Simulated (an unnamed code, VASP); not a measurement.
# SnO2 (Cassiterite) in two plane-wave programs

Aim: how closely do two programs agree when they are given the same cell, functional and k mesh? The cell is taken from a series of runs on this material, whose earlier steps may have relaxed, scaled, displaced or heated it; both programs get it as it stands.

Calculated with the unnamed code; plane waves, with VASP 6.6.1 beside it; PBE0.

## 1. The starting structure

Symmetry: P4_2/mnm, No. 136, tetragonal system. Conventional cell: a = 4.738 Å, b = 4.738 Å, c = 3.187 Å, α = 90.00°, β = 90.00°, γ = 90.00°. Nearest to O lie 3 Sn at 2.05 to 2.06 Å. Nearest to Sn lie 6 O at 2.05 to 2.06 Å. Farther neighbours and most contacts between anions are not listed.

## 2. The unnamed code: single point, PBE0

The unnamed code runs on its default PAW (the set named soft_2) files.

A single point takes one fixed geometry, so differences don't come from the geometry; what else differs is listed under the comparison.

Input file input.yaml:

```yaml
crystal:
  lattice:
    - [3.1865, 0.0, 0.0]
    - [0.0, 6.7005438585, 0.0]
    - [0.0, 0.0, 6.7005438585]
  atoms:
    - { symbol: O, position: [0.0, 0.3071, 0.0] }
    - { symbol: Sn, position: [0.0, 0.0, 0.0] }
    - { symbol: O, position: [0.0, 0.6929, 0.0] }
    - { symbol: Sn, position: [0.5, 0.5, 0.0] }
    - { symbol: O, position: [0.5, 0.0, 0.1929000003] }
    - { symbol: O, position: [0.5, 0.5, 0.3071000001] }
    - { symbol: O, position: [0.0, 0.8071, 0.5000000004] }
    - { symbol: Sn, position: [0.0, 0.5, 0.5000000004] }
    - { symbol: O, position: [0.0, 0.1929, 0.5000000004] }
    - { symbol: Sn, position: [0.5, 0.0, 0.5000000004] }
    - { symbol: O, position: [0.5, 0.5, 0.6928999997] }
    - { symbol: O, position: [0.5, 0.0, 0.8070999996] }
hamiltonian:
  xc: pbe0
  pseudopotentials: { kind: paw, frozen_core: stored }
kpoints:
  mp_grid: { grid: [6, 4, 4] }
scf:
  occupations: { method: fixed }
  convergence: { dr2_threshold: 1.0e-09 }
output:
  eigenvalues: true
checkpoint:
  write: pbe0.b.run
  compress: false
  write_wavefunctions: false
```

Command:

```
$ dft run input.yaml --threads 4 --pin off --max-ram 8192MiB --backend cpu --events-out ev --progress --plain --runs-dir out
```

Numbers of over 12 decimals in the logs are rounded to 6 here.

Log:

```text
Engine: dft, aarch64-unknown-linux-gnu
Pseudopotentials: kind: paw
Pseudopotential: O, paw, valence charge 6, recommended cutoff 420 eV (normal), O.paw
Pseudopotential: Sn, paw, valence charge 14, recommended cutoff 420 eV (normal), Sn.paw
Functional definition: PBE0
  parameter a = 0.25
  parameter kappa = 0.804
  parameter beta = 0.066725
  exchange = (1 - a)*pbe_x(kappa = kappa, mu = beta*pi^2/3) + a*exact_x
  correlation = pbe_c(beta = beta)
davidson cushion auto → on  (no smearing: the cushion is to keep the highest requested band from converging to the state above it; pin scf.eigensolver.cushion to override)
Crystal: 12 atoms, lattice volume = 143.065 Å³
Basis set: ecut = 420 eV, 2827 PW (Γ)
Bands: 64, of which v1, the nominal top of the filled ones, is band 52 counted from 1 (51 counted from 0)
Symmetry: 32 space group operations
Space group: P42/mnm (ITA 136), of the structure as read, at distance tolerance 5.2e-5 Å
k-points: 24 of 96
Non-local potential: O, projectors of the file, l = 0: 2, l = 1: 2, l = 2: 1
Non-local potential: Sn, projectors of the file, l = 0: 2, l = 1: 2, l = 2: 2, l = 3: 2
PAW form: soft (Blöchl's): semilocal exchange-correlation on the pseudo side does not see the compensation charge
PAW frozen core: O, as the file was generated: the input asks for it (`frozen_core: stored`)
PAW frozen core: Sn, as the file was generated: the input asks for it (`frozen_core: stored`)
PAW one-centre angular grid: O, 110 points (default); XC on 64 Gauss nodes
PAW one-centre angular grid: Sn, 590 points (default); XC on 64 Gauss nodes
Initial density: superposition of atomic densities (neutral atoms: chi_scale 0, normalization atom), corrected by the library's trained network
Initial wavefunctions: pseudopotential atomic-orbital guess
Functional: x = pbe(κ = 0.804, μ = 0.219515), c = pbe(β = 0.066725), warm-up for x = 0.75 pbe(κ = 0.804, μ = 0.219515) + 0.25 exact, c = pbe(β = 0.066725)
SCF iter   1: F=—  HF=-28635.668811 eV  |F-HF|=—  |Δ(HF+E_count)|=         —  Δρ=1.15e-3  dr2=5.12e-4  ethr=1.77e-3  ⟨swp⟩=8.1  Hψ=7271  notcnv=0
preconditioner: auto → none  [insulator: Δε(μ)=1.283 eV  Ē_g=19.756 eV  n_scr=38 (ndim 8)  ℏωp=31.7 eV  f_vac=0.026]
SCF iter   2: F=—  HF=-28635.677257 eV  |F-HF|=—  |Δ(HF+E_count)|=   8.45e-3  Δρ=5.79e-4  dr2=1.95e-4  ethr=4.93e-7  ⟨swp⟩=8.1  Hψ=8338  notcnv=0  defer=3
SCF iter   3: F=-28635.677784 eV  HF=-28635.677739 eV  |F-HF|=4.55e-5  |Δ(HF+E_count)|=   4.82e-4  Δρ=3.22e-4  dr2=7.18e-5  ethr=1.87e-7  ⟨swp⟩=3.0  Hψ=4423  notcnv=0
SCF 1 stopped early in 3 iterations: F = -28635.677784 eV  dr2 = 7.18e-5
  greatest PAW one-centre occupation: 0.996 electrons in one spin orbital (limit 2), on the Sn atom at site 9 (counted from 0), in its partial waves of l = 2
Initial density: handed on by an earlier stage of this run
Initial wavefunctions: those handed on with the density
Functional: x = 0.75 pbe(κ = 0.804, μ = 0.219515) + 0.25 exact, c = pbe(β = 0.066725)
Frozen-core exchange: fock
SCF iter   1: F=—  HF=-28648.783171 eV  |F-HF|=—  |Δ(HF+E_count)|=         —  Δρ=9.81e-3  dr2=9.43e-2  ethr=6.91e-7  ⟨swp⟩=8.8  Hψ=9034  notcnv=0
preconditioner: auto → none  [insulator: Δε(μ)=3.726 eV  Ē_g=23.240 eV  n_scr=38 (ndim 8)  ℏωp=31.7 eV  f_vac=0.027]
SCF iter   2: F=—  HF=-28648.757314 eV  |F-HF|=—  |Δ(HF+E_count)|=   2.59e-2  Δρ=5.37e-3  dr2=2.21e-2  ethr=6.91e-7  ⟨swp⟩=5.0  Hψ=6170  notcnv=0
SCF iter   3: F=—  HF=-28648.812681 eV  |F-HF|=—  |Δ(HF+E_count)|=   5.54e-2  Δρ=2.88e-3  dr2=1.06e-2  ethr=6.91e-7  ⟨swp⟩=4.9  Hψ=6328  notcnv=0
iter 4 solved again at ethr=4.06e-8 eV; its pass at ethr=6.91e-7 eV (dr2=4.22e-5 eV) is discarded
SCF iter   4: F=—  HF=-28648.809508 eV  |F-HF|=—  |Δ(HF+E_count)|=   3.17e-3  Δρ=2.02e-4  dr2=3.13e-4  ethr=4.06e-8  ⟨swp⟩=3.0  Hψ=8775  notcnv=0
SCF iter   5: F=—  HF=-28648.810835 eV  |F-HF|=—  |Δ(HF+E_count)|=   1.33e-3  Δρ=3.95e-4  dr2=2.13e-4  ethr=4.06e-8  ⟨swp⟩=5.0  Hψ=5609  notcnv=0
SCF iter   6: F=-28648.810771 eV  HF=-28648.810772 eV  |F-HF|=9.10e-7  |Δ(HF+E_count)|=   6.26e-5  Δρ=5.41e-5  dr2=2.08e-5  ethr=4.06e-8  ⟨swp⟩=4.0  Hψ=4891  notcnv=0
SCF 2 stopped early in 6 iterations: F = -28648.810771 eV  dr2 = 2.08e-5
  greatest PAW one-centre occupation: 0.996 electrons in one spin orbital (limit 2), on the Sn atom at site 7 (counted from 0), in its partial waves of l = 2
hybrid outer 1: dexx = +6.608e-2 eV, tail = 2.61e-4 eV
Frozen-core exchange: fock
SCF iter   1: F=—  HF=-28648.809701 eV  |F-HF|=—  |Δ(HF+E_count)|=         —  Δρ=2.82e-5  dr2=9.29e-7  ethr=1.25e-6  ⟨swp⟩=4.0  Hψ=3716  notcnv=0
preconditioner: auto → none  [insulator: Δε(μ)=3.754 eV  Ē_g=23.280 eV  n_scr=38 (ndim 8)  ℏωp=31.7 eV  f_vac=0.033]
SCF iter   2: F=—  HF=-28648.809709 eV  |F-HF|=—  |Δ(HF+E_count)|=   8.26e-6  Δρ=3.11e-5  dr2=7.06e-7  ethr=2.83e-10  ⟨swp⟩=7.5  Hψ=7328  notcnv=0  defer=30
iter 3 solved again at ethr=2.38e-11 eV; its pass at ethr=2.83e-10 eV (dr2=2.47e-8 eV) is discarded
SCF iter   3: F=—  HF=-28648.809709 eV  |F-HF|=—  |Δ(HF+E_count)|=   1.89e-7  Δρ=7.53e-6  dr2=3.75e-8  ethr=2.38e-11  ⟨swp⟩=2.1  Hψ=8275  notcnv=0
SCF iter   4: F=—  HF=-28648.809709 eV  |F-HF|=—  |Δ(HF+E_count)|=   8.63e-8  Δρ=3.74e-6  dr2=9.41e-9  ethr=2.38e-11  ⟨swp⟩=5.6  Hψ=5937  notcnv=0
SCF iter   5: F=-28648.809709 eV  HF=-28648.809709 eV  |F-HF|=0.00e0  |Δ(HF+E_count)|=   1.64e-9  Δρ=3.91e-7  dr2=3.92e-10  ethr=6.72e-12  ⟨swp⟩=3.0  Hψ=3867  notcnv=0
SCF 3 converged in 5 iterations: F = -28648.809709 eV  dr2 = 3.92e-10
hybrid outer 2: dexx = +2.970e-6 eV, tail = 6.35e-8 eV, Δε = 4.25e-3 eV (about 1.04e-4 eV left of the loop's levels)
hybrid SCF converged: 2 outer / 11 inner (+3 warm-up), last move |dexx| = 2.97e-6 eV, tail = 6.35e-8 eV
Stability not checked: this state was not tested for a lower state beside it, because the functional holds exact exchange (a hybrid, or Hartree-Fock), whose exchange loop this test does not read (fock_operator; see scf.lower_state_search)
Free energy (F): -28648.809708 eV
Frozen-core exchange: fock
Harris-Foulkes:  -28648.809708 eV  (|F-HF|=0.00e0)
Internal energy: -28648.809708 eV  (E = F + TS)
E sigma→0 (E₀):  -28648.809708 eV
Fermi energy:    7.781461 eV
--- Per-component energies (eV) ---
  E_band       = -482.018387
  E_kinetic    = 2175.186360
  E_local      = -5721.745933  (includes V_loc(G=0)·N_el)
  E_nonlocal   = 264.652449
  E_hartree    = 2988.597674
  E_xc         = -1616.998794
  E_vxc        = -869.141483  (∫ρ·V_xc dr)
  E_exx        = -348.059991  (= α·E_x^exact, valence–valence)
  E_paw        = -18024.757854  (= ΣΔE_a)
  E_vpaw       = -1612.063032  (= ΣTr[D̂ρ^β])
  E_aug_tail   = 0.019939  (compensation charges beyond the density's cutoff)
  E_ewald      = -8365.703558
  E_smearing   = -0.000000  (= −TS)
  E_closure    = -0.000000  (closes the sum)
  Σ components = -28648.809708   (vs F -28648.809708, Δ=-3.64e-12)
--- Band table (eV; the first three rows and the last of 24) ---
  k-point 0: bands = [... 48 lower, 6.8002, 7.0778, 7.0778, 7.7815, 11.5355, 15.3841, 15.3841, 16.7509, ... 8 higher]
  k-point 1: bands = [... 48 lower, 6.8591, 6.9466, 7.0482, 7.6275, 12.2625, 14.9004, 15.5680, 16.4174, ... 8 higher]
  k-point 2: bands = [... 48 lower, 6.9667, 6.9667, 7.2793, 7.2793, 13.6809, 13.6809, 15.9817, 15.9817, ... 8 higher]
  k-point 23: bands = [... 48 lower, 7.2976, 7.2976, 7.2976, 7.2976, 17.2594, 17.2594, 17.2594, 17.2594, ... 8 higher]
```

The job ended after 54 s (4 threads of Arm Neoverse V1, shared host; peak memory 4.7 GiB).

## 3. VASP: single point, PBE0

The same cell, functional and mesh now go to VASP, with its own data sets.

Lines of VASP's logs that name or quote its potential files are left out.

The run reads the wave functions of an earlier VASP run, which isn't shown here.

Input file INCAR:

```
SYSTEM = SnO2
PREC = Accurate
ENCUT = 520
EDIFF = 1E-06
NELM = 100
ISMEAR = 0
SIGMA = 0.01
LREAL = .FALSE.
ALGO = Normal
LHFCALC = .TRUE.
AEXX = 0.25
GGA = PE
LASPH = .TRUE.
NBANDS = 64
PRECFOCK = Fast
LORBIT = 11
LWAVE = .FALSE.
LCHARG = .FALSE.
KPAR = 8
NCORE = 2
ISIF = 2
```

Input file POSCAR:

```
SnO2
1.0
    3.1865000000      0.0000000000      0.0000000000
    0.0000000000      6.7005438585      0.0000000000
    0.0000000000      0.0000000000      6.7005438585
O Sn
8 4
Direct
    0.0000000000      0.3071000000      0.0000000000
    0.0000000000      0.6929000000      0.0000000000
    0.5000000000      0.0000000000      0.1929000003
    0.5000000000      0.5000000000      0.3071000001
    0.0000000000      0.8071000000      0.5000000004
    0.0000000000      0.1929000000      0.5000000004
    0.5000000000      0.5000000000      0.6928999997
    0.5000000000      0.0000000000      0.8070999996
    0.0000000000      0.0000000000      0.0000000000
    0.5000000000      0.5000000000      0.0000000000
    0.0000000000      0.5000000000      0.5000000004
    0.5000000000      0.0000000000      0.5000000004
```

Input file KPOINTS:

```
Automatic mesh
0
Gamma
6 4 4
0 0 0
```

The projector-augmented-wave data sets are O and Sn_d (PBE family, release 64).

Command:

```
$ mpirun -np 16 vasp_std
```

Log:

```text
[banner, memory and clock lines left out]
running   16 mpi-ranks, on    1 nodes
 distrk:  each k-point on    2 cores,    8 groups
 distr:  one band on    2 cores,    1 groups

 POSCAR found type information on POSCAR O Sn
 POSCAR found :  2 types and      12 ions
 LDA part: xc-table for (Slater+PW92), standard interpolation
 found WAVECAR, reading the header
 POSCAR, INCAR and KPOINTS ok, starting setup
 FFT: planning ... GRIDC
 FFT: planning ... GRID_SOFT
 FFT: planning ... GRID
 reading WAVECAR
 the WAVECAR file was read successfully
 initial charge from wavefunction
 entering main loop
       N       E                     dE             d eps       ncg     rms          rms(c)
DAV:   1    -0.101087321548E+03   -0.10109E+03   -0.20257E+00  3720   0.945E+00    0.190E+00
DAV:   2    -0.101149938191E+03   -0.62617E-01   -0.23804E-01  3896   0.283E+00    0.171E+00
DAV:   3    -0.101142059419E+03    0.78788E-02   -0.18331E-02  5000   0.114E+00    0.116E+00
DAV:   4    -0.101140654855E+03    0.14046E-02   -0.56137E-03  4464   0.435E-01    0.704E-01
DAV:   5    -0.101140078454E+03    0.57640E-03   -0.54585E-04  3592   0.163E-01    0.412E-01
DAV:   6    -0.101139860265E+03    0.21819E-03   -0.18596E-04  3544   0.857E-02    0.240E-01
DAV:   7    -0.101139798637E+03    0.61628E-04   -0.42888E-05  4392   0.457E-02    0.143E-01
DAV:   8    -0.101139778991E+03    0.19646E-04   -0.10527E-05  3904   0.298E-02    0.862E-02
DAV:   9    -0.101139773894E+03    0.50979E-05   -0.58329E-06  3488   0.183E-02    0.519E-02
DAV:  10    -0.101139772948E+03    0.94562E-06   -0.22400E-06  2536   0.105E-02
   1 F= -.10113977E+03 E0= -.10113977E+03  d E =-.304136E-22
```

From OUTCAR (step 3):

```text
ion  position               nearest neighbor table
   1  0.000  0.307  0.000-  10 2.05  10 2.05   9 2.06
   2  0.000  0.693  0.000-  10 2.05  10 2.05   9 2.06
   3  0.500  0.000  0.193-   9 2.05   9 2.05  12 2.06
   4  0.500  0.500  0.307-  11 2.05  11 2.05  10 2.06
   5  0.000  0.807  0.500-  12 2.05  12 2.05  11 2.06
   6  0.000  0.193  0.500-  12 2.05  12 2.05  11 2.06
   7  0.500  0.500  0.693-  11 2.05  11 2.05  10 2.06
   8  0.500  0.000  0.807-   9 2.05   9 2.05  12 2.06
   9  0.000  0.000  0.000-   3 2.05   3 2.05   8 2.05   8 2.05   1 2.06   2 2.06  12 3.71  12 3.71
                            10 3.71  10 3.71  10 3.71  10 3.71  12 3.71  12 3.71
  10  0.500  0.500  0.000-   1 2.05   2 2.05   1 2.05   2 2.05   4 2.06   7 2.06  11 3.71  11 3.71
                             9 3.71   9 3.71   9 3.71   9 3.71  11 3.71  11 3.71
  11  0.000  0.500  0.500-   7 2.05   7 2.05   4 2.05   4 2.05   6 2.06   5 2.06  10 3.71  10 3.71
                            12 3.71  12 3.71  12 3.71  12 3.71  10 3.71  10 3.71
  12  0.500  0.000  0.500-   5 2.05   6 2.05   5 2.05   6 2.05   8 2.06   3 2.06   9 3.71   9 3.71
                            11 3.71  11 3.71  11 3.71  11 3.71   9 3.71   9 3.71

  LATTYP: Found a simple tetragonal cell.
 ALAT       =     6.7005438585
 C/A-ratio  =     0.4755584125

 Subroutine GETGRP returns: Found 16 space group operations
 (whereof  8 operations were pure point group operations)

The static configuration has the point symmetry D_2h.
 The point group associated with its full space group is D_4h.

 Found     24 irreducible k-points:

   k-points           NKPTS =     24   k-points in BZ     NKDIM =     96   number of bands    NBANDS=     64

   dimension x,y,z NGX =    24 NGY =   50 NGZ =   50
   dimension x,y,z NGXF=    48 NGYF=  100 NGZF=  100

   ENCUT  =  520.0 eV  38.22 Ry    6.18 a.u.   5.92 12.46 12.46*2*pi/ulx,y,z

   NELECT =     104.0000    total number of electrons

 k-points in reciprocal lattice and weights: Automatic mesh
   0.00000000  0.00000000  0.00000000       0.010
   0.16666667  0.00000000  0.00000000       0.021
   0.33333333  0.00000000  0.00000000       0.021
   0.50000000  0.00000000  0.00000000       0.010
   0.00000000  0.25000000  0.00000000       0.042
   0.16666667  0.25000000  0.00000000       0.083
   0.33333333  0.25000000  0.00000000       0.083
   0.50000000  0.25000000  0.00000000       0.042
   0.00000000  0.50000000  0.00000000       0.021
[...]
0.33333333  0.50000000  0.50000000       0.021
   0.50000000  0.50000000  0.50000000       0.010

  exchange ACFDT corr.  =         0.00000000  see jH, gK, PRB 81, 115126

 average (electrostatic) potential at core
       1 -61.1919       2 -61.1919       3 -61.1919       4 -61.1919       5 -61.1919
       6 -61.1919       7 -61.1919       8 -61.1919       9 -92.9435      10 -92.9435
      11 -92.9435      12 -92.9435

 E-fermi :   4.4582

 k-point     1 :       0.0000    0.0000    0.0000
  band No.  band energies     occupation
    ...
     48       3.4094      2.00000
     49       3.4094      2.00000
     50       3.6878      2.00000
     51       3.6878      2.00000
     52       4.3933      2.00000
     53       8.1480      0.00000
     54      11.9886      0.00000
     55      11.9886      0.00000
     56      13.3510      0.00000
     57      13.3871      0.00000
    ...

 k-point     2 :       0.1667    0.0000    0.0000
  band No.  band energies     occupation
    ...
     48       3.5746      2.00000
     49       3.5746      2.00000
     50       3.7081      2.00000
     51       3.7081      2.00000
     52       4.1437      2.00000
     53       9.6765      0.00000
     54      12.2788      0.00000
     55      12.2788      0.00000
     56      13.9633      0.00000
     57      14.5606      0.00000
    ...

 k-point     3 :       0.3333    0.0000    0.0000
  band No.  band energies     occupation
    ...
     48       3.4614      2.00000
     49       3.4614      2.00000
     50       3.4763      2.00000
     51       3.5863      2.00000
     52       3.5863      2.00000
     53      11.9854      0.00000
     54      12.2829      0.00000
     55      12.2829      0.00000
     56      14.3829      0.00000
     57      15.9826      0.00000
    ...

  Total        2.5505011      2.1040166      2.1040166      0.0000000      0.0000000      0.0000000
  in kB       28.5628849     23.5627360     23.5627360      0.0000000      0.0000000      0.0000000
  external PRESSURE =      25.2294523 kB  Pullay stress =       0.0000000 kB

  energy-cutoff  :      520.00
  volume of cell :      143.07
      direct lattice vectors                 reciprocal lattice vectors
     3.186500000  0.000000000  0.000000000     0.313823945  0.000000000  0.000000000
     0.000000000  6.700543858  0.000000000     0.000000000  0.149241617  0.000000000
     0.000000000  0.000000000  6.700543858     0.000000000  0.000000000  0.149241617

 POSITION                                       TOTAL-FORCE (eV/Angst)
 -----------------------------------------------------------------------------------
      0.00000      2.05774      0.00000         0.000000     -0.200722     -0.000000
      0.00000      4.64281      0.00000        -0.000000      0.200722      0.000000
      1.59325      0.00000      1.29253        -0.000000      0.000000      0.200722
      1.59325      3.35027      2.05774        -0.000000      0.000000     -0.200722
      0.00000      5.40801      3.35027         0.000000     -0.200722     -0.000000
      0.00000      1.29253      3.35027        -0.000000      0.200722      0.000000
      1.59325      3.35027      4.64281         0.000000      0.000000      0.200722
      1.59325      0.00000      5.40801         0.000000      0.000000     -0.200722
      0.00000      0.00000      0.00000        -0.000000      0.000000      0.000000
      1.59325      3.35027      0.00000        -0.000000      0.000000     -0.000000
      0.00000      3.35027      3.35027         0.000000      0.000000     -0.000000
      1.59325      0.00000      3.35027        -0.000000      0.000000     -0.000000
 -----------------------------------------------------------------------------------
    total drift:                                0.000011     -0.000013     -0.000006

  FREE ENERGIE OF THE ION-ELECTRON SYSTEM (eV)
  ---------------------------------------------------
  free  energy   TOTEN  =      -101.1397729480 eV

  energy  without entropy=     -101.1397729480  energy(sigma->0) =     -101.13977295

 total charge
# of ion       s       p       d       tot
------------------------------------------
    1        1.562   3.553   0.000   5.115
    2        1.562   3.553   0.000   5.115
    3        1.562   3.553   0.000   5.115
    4        1.562   3.553   0.000   5.115
    5        1.562   3.553   0.000   5.115
    6        1.562   3.553   0.000   5.115
    7        1.562   3.553   0.000   5.115
    8        1.562   3.553   0.000   5.115
    9        0.852   1.108  10.404  12.364
   10        0.852   1.108  10.404  12.364
   11        0.852   1.108  10.404  12.364
   12        0.852   1.108  10.404  12.364
--------------------------------------------------
tot         15.901  32.861  41.617  90.380

[... 3 further parts left out ...]
```

The run ends at a pressure of 2.52 GPa, with forces up to 0.20 eV/Å.

## 4. Comparison

Known differences besides the potentials themselves: exact exchange at q = 0 is treated differently, which shows on coarse meshes; fixed occupations in the unnamed code, narrow Gaussian smearing in VASP; the cutoff is 420 eV in the unnamed code and 520 eV in VASP; VASP takes a coarser grid for exact exchange (PRECFOCK = Fast). Total energies have different zeros and are not compared.

Both answers:

| quantity | unnamed code | VASP | difference |
| --- | --- | --- | --- |
| gap on the k mesh (eV) | 3.754 | 3.755 | -0.001 |

A gap on the mesh is an upper bound, since the band edges may lie between its points.

## 5. Results

```yaml
difference_in_gap_on_the_k_mesh_single_point_pbe0: -7.0e-4 eV
```

What this shows: The difference in gap on the k mesh is -7.0e-4 eV (single point, PBE0), within the 0.08 eV picked in this series as the mark of a large difference. How closely two codes agree says nothing of how well the functional describes the real material.

[Lines on the potential files, build, host, timing and source positions are cut from VASP's logs without a mark.]

[Logs are printed without paths, hosts, clocks, repeated set-up lines and the standing remarks that a program may print on its own settings, such as how far it seeks lower states.]

[Hosts, paths, dates, database ids (printed as entryN), source tags and the programs' standing remarks are cut or masked in the printed files.]

[VASP runs that did not converge can be left out without a line of their own.]
